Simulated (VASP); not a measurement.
# Tl4C in VASP: single point with PBEsol

Aim: the single point of Tl4C with PBEsol.

All numbers are computed with VASP 6.6.1; they aren't measurements. Logs are shortened: lines on timing, memory, paths and dates and some standing lists are left out, and cuts for length are marked.

### Step 1. The cell of the first run

The cell holds a slab with vacuum, 5 atoms: a = 3.502 Å, b = 3.502 Å, c = 27.091 Å, α = 90.00°, β = 90.00°, γ = 120.00°.

### Step 2. Single point, PBEsol

Input file INCAR:

```
ALGO = Normal
DIPOL = 0.5 0.5 0.506
EDIFF = 1E-6
ENCUT = 520
GGA = PS
IDIPOL = 3
ISIF = 2
ISMEAR = 0
LASPH = True
LCHARG = False
LDIPOL = True
LREAL = False
LWAVE = False
NBANDS = 36
NELM = 80
PREC = Accurate
SIGMA = 0.1
```

Input file KPOINTS:

```
k-points
0
Gamma
  9 9 1
```

Input file POSCAR:

```
Tl4C
1.0
    3.5018736787      0.0000000000      0.0000000000
   -1.7509368393      3.0327115666      0.0000000000
    0.0000000000      0.0000000000     27.0910024653
Tl C
4 1
Direct
    0.6666666667      0.3333333333      0.3137573078
    0.3333333333      0.6666666667      0.4133106863
    0.6666666667      0.3333333333      0.5090112278
    0.3333333333      0.6666666667      0.6073192158
    0.3333333333      0.6666666667      0.6874639170
```

Potentials or basis: VASP PAW PBE potentials, release 64 (Tl_d, C).

Launch:

```console
> cat potpaw_PBE.64/Tl_d/POTCAR potpaw_PBE.64/C/POTCAR > POTCAR
> mpirun -np 1 vasp_std > vasp.out
```

OUTCAR:

```text
EDIFF = 1E-6
   ENCUT = 520
   GGA = PS
   ISIF = 2
   ISMEAR = 0
   LASPH = True
   LREAL = False
   NELM = 80
   PREC = Accurate

 ion  position               nearest neighbor table
   1  0.667  0.333  0.314-   2 3.37   2 3.37   2 3.37
   2  0.333  0.667  0.413-   3 3.29   3 3.29   3 3.29   1 3.37   1 3.37   1 3.37
   3  0.667  0.333  0.509-   2 3.29   2 3.29   2 3.29   4 3.34   4 3.34   4 3.34
   4  0.333  0.667  0.607-   5 2.17   3 3.34   3 3.34   3 3.34
   5  0.333  0.667  0.687-   4 2.17

  LATTYP: Found a hexagonal cell.
 ALAT       =     3.5018736787
 C/A-ratio  =     7.7361449758

  Lattice vectors:

 A1 = (   3.5018736787,   0.0000000000,   0.0000000000)
 A2 = (  -1.7509368393,   3.0327115666,   0.0000000000)
 A3 = (   0.0000000000,   0.0000000000,  27.0910024653)

Analysis of symmetry for initial positions (statically):
=====================================================================
 Subroutine PRICEL returns:
 Original cell was already a primitive cell.

 Routine SETGRP: Setting up the symmetry group for a
 hexagonal supercell.

 Subroutine GETGRP returns: Found  6 space group operations
 (whereof  6 operations were pure point group operations)
 out of a pool of 24 trial point group operations.

The static configuration has the point symmetry C_3v.

Analysis of symmetry for dynamics (positions and initial velocities):
=====================================================================
 Subroutine PRICEL returns:
 Original cell was already a primitive cell.

 Routine SETGRP: Setting up the symmetry group for a
 hexagonal supercell.

 Subroutine GETGRP returns: Found  6 space group operations
 (whereof  6 operations were pure point group operations)
 out of a pool of 24 trial point group operations.

The dynamic configuration has the point symmetry C_3v.

 Subroutine INISYM returns: Found  6 space group operations
 (whereof  6 operations are pure point group operations),
 and found     1 'primitive' translations

----------------------------------------------------------------------------------------

                                     Primitive cell

  volume of cell :     287.7111

  direct lattice vectors                    reciprocal lattice vectors
     3.501873679  0.000000000  0.000000000     0.285561414  0.164868959  0.000000000
    -1.750936839  3.032711567  0.000000000     0.000000000  0.329737919  0.000000000
[... 83 lines left out ...]
   NFREE  =      0    steps in history (QN), initial steepest desc. (CG)
   ISIF   =      2    stress and relaxation
   ISYM   =      2    0-nonsym 1-usesym 2-fastsym
   POTIM  = 0.5000    time-step for ionic-motion
   TEBEG  =    0.0;   TEEND  =   0.0 temperature during run
   PSTRESS=    0.0 pullay stress
   NELECT =      56.0000    total number of electrons
   NUPDOWN=      -1.0000    fix difference up-down
   EMIN   =  10.00;   EMAX   =-10.00  energy-range for DOS
   EFERMI =   0.00;   METHOD = LEGACY
   ISMEAR =     0;   SIGMA  =   0.10  broadening in eV -4-tet -1-fermi 0-gaus
   EFERMI_NEDOS =   21; number of points for ismear=-14 and -15
   IALGO  =     38    algorithm
   IMIX   =      4    mixing-type and parameters
     AMIX     =   0.40;   BMIX     =  1.00
     AMIX_MAG =   1.60;   BMIX_MAG =  1.00
  volume/ion in A,a.u.               =      57.54       388.31
  Fermi-wavevector in a.u.,A,eV,Ry     =   0.948750  1.792878 12.246975  0.900127
  Thomas-Fermi vector in A             =   2.076968
   LORBIT       =      0    0 simple, 1 ext, 2 COOP (PROOUT), +10 PAW based schemes
   GGA     = PS    functional components
   LHFCALC =     F    Hartree Fock is set to
   AEXX    =    0.0000 exact exchange contribution
   IVDW    =     0    specifies the selected vdW correction
   LEPSILON=     F    determine dielectric tensor
   LRPA    =     F    only Hartree local field effects (RPA)
 non-spin polarized calculation
 Gauss-broadening in eV      SIGMA  =   0.10
  energy-cutoff  :      520.00
  volume of cell :      287.71
 maximum number of plane-waves:      7817
 NGX is ok and might be reduce to    28
   NGX = 13   NGY = 13   NGZ =101

 number of electron      55.9999994 magnetization

 dipolmoment           0.000000      0.000000      0.171540 electrons x Angstroem

 Free energy of the ion-electron system (eV)
  ---------------------------------------------------
  ext. energy  EPLUGINS =         0.00000000
  ---------------------------------------------------
  free energy    TOTEN  =       -12.95810082 eV

  energy without entropy =      -12.93887045  energy(sigma->0) =      -12.94848563

 E-fermi :  -0.2093     XC(G=0):  -5.1312

 val. band max:       -0.2248879643   @ k =   0.1111   0.0000   0.0000
 cond. band min:      -0.1590743440   @ k =   0.3333   0.3333   0.0000
 fundamental gap:      0.0658136203
 Fermi energy:        -0.2093149497

 k-point     1 :       0.0000    0.0000    0.0000
  band No.  band energies     occupation
      1     -12.5905      2.00000
      2     -12.0498      2.00000
      3     -11.9300      2.00000
      4     -11.8733      2.00000
      5     -11.8733      2.00000
      6     -11.8516      2.00000
[... 457 lines left out ...]
     35       1.7522      0.00000
     36       2.4027      0.00000

------------------------ aborting loop because EDIFF is reached ----------------------------------------

 vacuum level on the upper side and lower side of the slab       (xc-potential included)         1.298        -1.526

  FORCE on cell =-STRESS in cart. coord.  units (eV):
  Direction    XX          YY          ZZ          XY          YZ          ZX
  --------------------------------------------------------------------------------------
  -------------------------------------------------------------------------------------
  Total       -1.9670741     -1.9670741      0.3478112     -0.0000000      0.0000000      0.0000000
  in kB      -10.9540483    -10.9540483      1.9368569     -0.0000000      0.0000000      0.0000000
  external PRESSURE =      -6.6570799 kB  Pullay stress =       0.0000000 kB

 VOLUME and BASIS-vectors are now :
 -----------------------------------------------------------------------------
  energy-cutoff  :      520.00
  volume of cell :      287.71
      direct lattice vectors                 reciprocal lattice vectors
     3.501873679  0.000000000  0.000000000     0.285561414  0.164868959  0.000000000
    -1.750936839  3.032711567  0.000000000     0.000000000  0.329737919  0.000000000
     0.000000000  0.000000000 27.091002465     0.000000000  0.000000000  0.036912624

 POSITION                                       TOTAL-FORCE (eV/Angst)
 -----------------------------------------------------------------------------------
      1.75094      1.01090      8.50000         0.000000     -0.000000     -0.063623
     -0.00000      2.02181     11.19700         0.000000      0.000000     -0.093621
      1.75094      1.01090     13.78962        -0.000000      0.000000      0.220488
     -0.00000      2.02181     16.45289        -0.000000      0.000000     -0.061150
     -0.00000      2.02181     18.62409        -0.000000      0.000000     -0.002094
 -----------------------------------------------------------------------------------
    total drift:                                0.000000     -0.000000     -0.000841

  FREE ENERGIE OF THE ION-ELECTRON SYSTEM (eV)
  ---------------------------------------------------
  free  energy   TOTEN  =       -12.9581008151 eV

  energy  without entropy=      -12.9388704521  energy(sigma->0) =      -12.94848563

 vacuum level on the upper side and lower side of the slab         6.194         3.326
```

OSZICAR:

```text
N       E                     dE             d eps       ncg     rms          rms(c)
DAV:   1     0.307404480972E+03    0.30740E+03   -0.27216E+04   952   0.130E+03
DAV:   2     0.364857371992E+00   -0.30704E+03   -0.30167E+03   984   0.279E+02
DAV:   3    -0.134728529553E+02   -0.13838E+02   -0.13380E+02  1036   0.464E+01
DAV:   4    -0.138430019980E+02   -0.37015E+00   -0.36597E+00   968   0.699E+00
[... 20 lines left out ...]
DAV:  25    -0.129580911451E+02   -0.60234E-05   -0.48291E-07   592   0.287E-03    0.788E-04
DAV:  26    -0.129580969674E+02   -0.58223E-05   -0.34771E-07   576   0.280E-03    0.421E-04
DAV:  27    -0.129580987322E+02   -0.17649E-05   -0.68936E-08   564   0.145E-03    0.376E-04
DAV:  28    -0.129581004072E+02   -0.16750E-05   -0.16922E-07   560   0.126E-03    0.239E-04
DAV:  29    -0.129581008151E+02   -0.40792E-06   -0.26606E-08   544   0.739E-04
   1 F= -.12958101E+02 E0= -.12948486E+02  d E =-.192304E-01
```

stdout:

```text
POSCAR found type information on POSCAR TlC
 POSCAR found :  2 types and       5 ions
 scaLAPACK will be used
 -----------------------------------------------------------------------------
|                                                                             |
|                                                                             |
|     You enforced a specific xc type in the INCAR file but a different       |
|     I HOPE YOU KNOW WHAT YOU ARE DOING!                                     |
|                                                                             |
 -----------------------------------------------------------------------------

 LDA part: xc-table for (Slater+PW92), standard interpolation
 POSCAR, INCAR and KPOINTS ok, starting setup
 FFT: planning ... GRIDC
 FFT: planning ... GRID_SOFT
 FFT: planning ... GRID
 WAVECAR not read
 entering main loop
```

It took 6.1 min on 1 thread of Oxide Virtual Turin-like, shared host; peak memory 0.42 GiB.

Results:

- Free energy: -12.9581 eV
- Largest force: 0.220 eV/Å
- Band gap on the k mesh: zero (bands 28 and 29 overlap by 2.08 eV)

Forces on the atoms (eV/Å):
```
Tl   0.000  0.000 -0.064
Tl   0.000  0.000 -0.094
Tl   0.000  0.000  0.220
Tl   0.000  0.000 -0.061
C    0.000  0.000 -0.002
```

Caveat: the PAW data sets were made with another functional, which shifts forces and pressure a little; spin-orbit coupling is left out, which moves the levels of the heavy elements.
